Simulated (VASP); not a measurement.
# Li3Pd2 in VASP: convergence with vacuum

Input of the first run (vacuum 4); the others differ in this setting and in those tied to it:

File INCAR:

```
SYSTEM = Li3Pd2
ALGO = Normal ; DIPOL = 0.5 0.5 0.500
EDIFF = 1E-7 ; ENCUT = 600
IDIPOL = 3 ; ISIF = 2
ISMEAR = 0 ; LASPH = .True.
LCHARG = .False. ; LDIPOL = .True.
LMIXTAU = .True. ; LREAL = .False.
LWAVE = .False. ; METAGGA = R2SCAN
NELM = 100 ; PREC = Accurate
SIGMA = 0.02
```

KPOINTS

```
k-points
0
Gamma
  11 11 1
  0 0 0
```

Contents of POSCAR:

```
Li3Pd2
1.0
    2.7669990074      0.0000000000      0.0000000000
   -1.3834995037      2.3962914327      0.0000000000
    0.0000000000      0.0000000000     12.2980000000
Li Pd
3 2
Direct
    0.6666666667      0.3333333334      0.1626280696
    0.6666666667      0.3333333334      0.5000000000
    0.6666666667      0.3333333334      0.8373719304
    0.0000000000      0.0000000000      0.3313140348
    0.0000000000      0.0000000000      0.6686859652
```

Potentials or basis: VASP PAW PBE potentials, release 64 (Li_sv_GW, Pd_sv_GW).

The run is started by

```bash
$ cat potpaw_PBE.64/Li_sv_GW/POTCAR potpaw_PBE.64/Pd_sv_GW/POTCAR > POTCAR
$ mpirun -np 1 vasp_std > vasp.out
```

Hardware: 1 thread of Intel(R) Xeon(R) Platinum 8488C (Sapphire Rapids), on a shared host.

**Question.** The values tried are 4, 6, 8, 10, 12, loosest first. From which on does the largest force stay within 0.005 eV/Å of the tightest run that finished?

**Answer.** From 6 on.

| vacuum | energy less the tightest run, at zero smearing (meV/atom) | largest force (eV/Å) | SCF cycles | CPU time (s) | peak memory (GiB) |
| --- | --- | --- | --- | --- | --- |
| 4 | -51.88 | 0.280 | 57 | 420 | 0.28 |
| 6 | -3.51 | 0.339 | 57 | 480 | 0.31 |
| 8 | 0.00 | 0.336 | 69 | 670 | 0.35 |
| 10 | timed out after 920 s | - | - | - | - |
| 12 | timed out after 930 s | - | - | - | - |

Not settled before the last step: the energy (to 1 meV/atom). The tightest run that finished is the yardstick and may itself not be fully converged.

Caveat, for the tightest run too: the PAW data sets were made with another functional, which shifts forces and pressure a little.
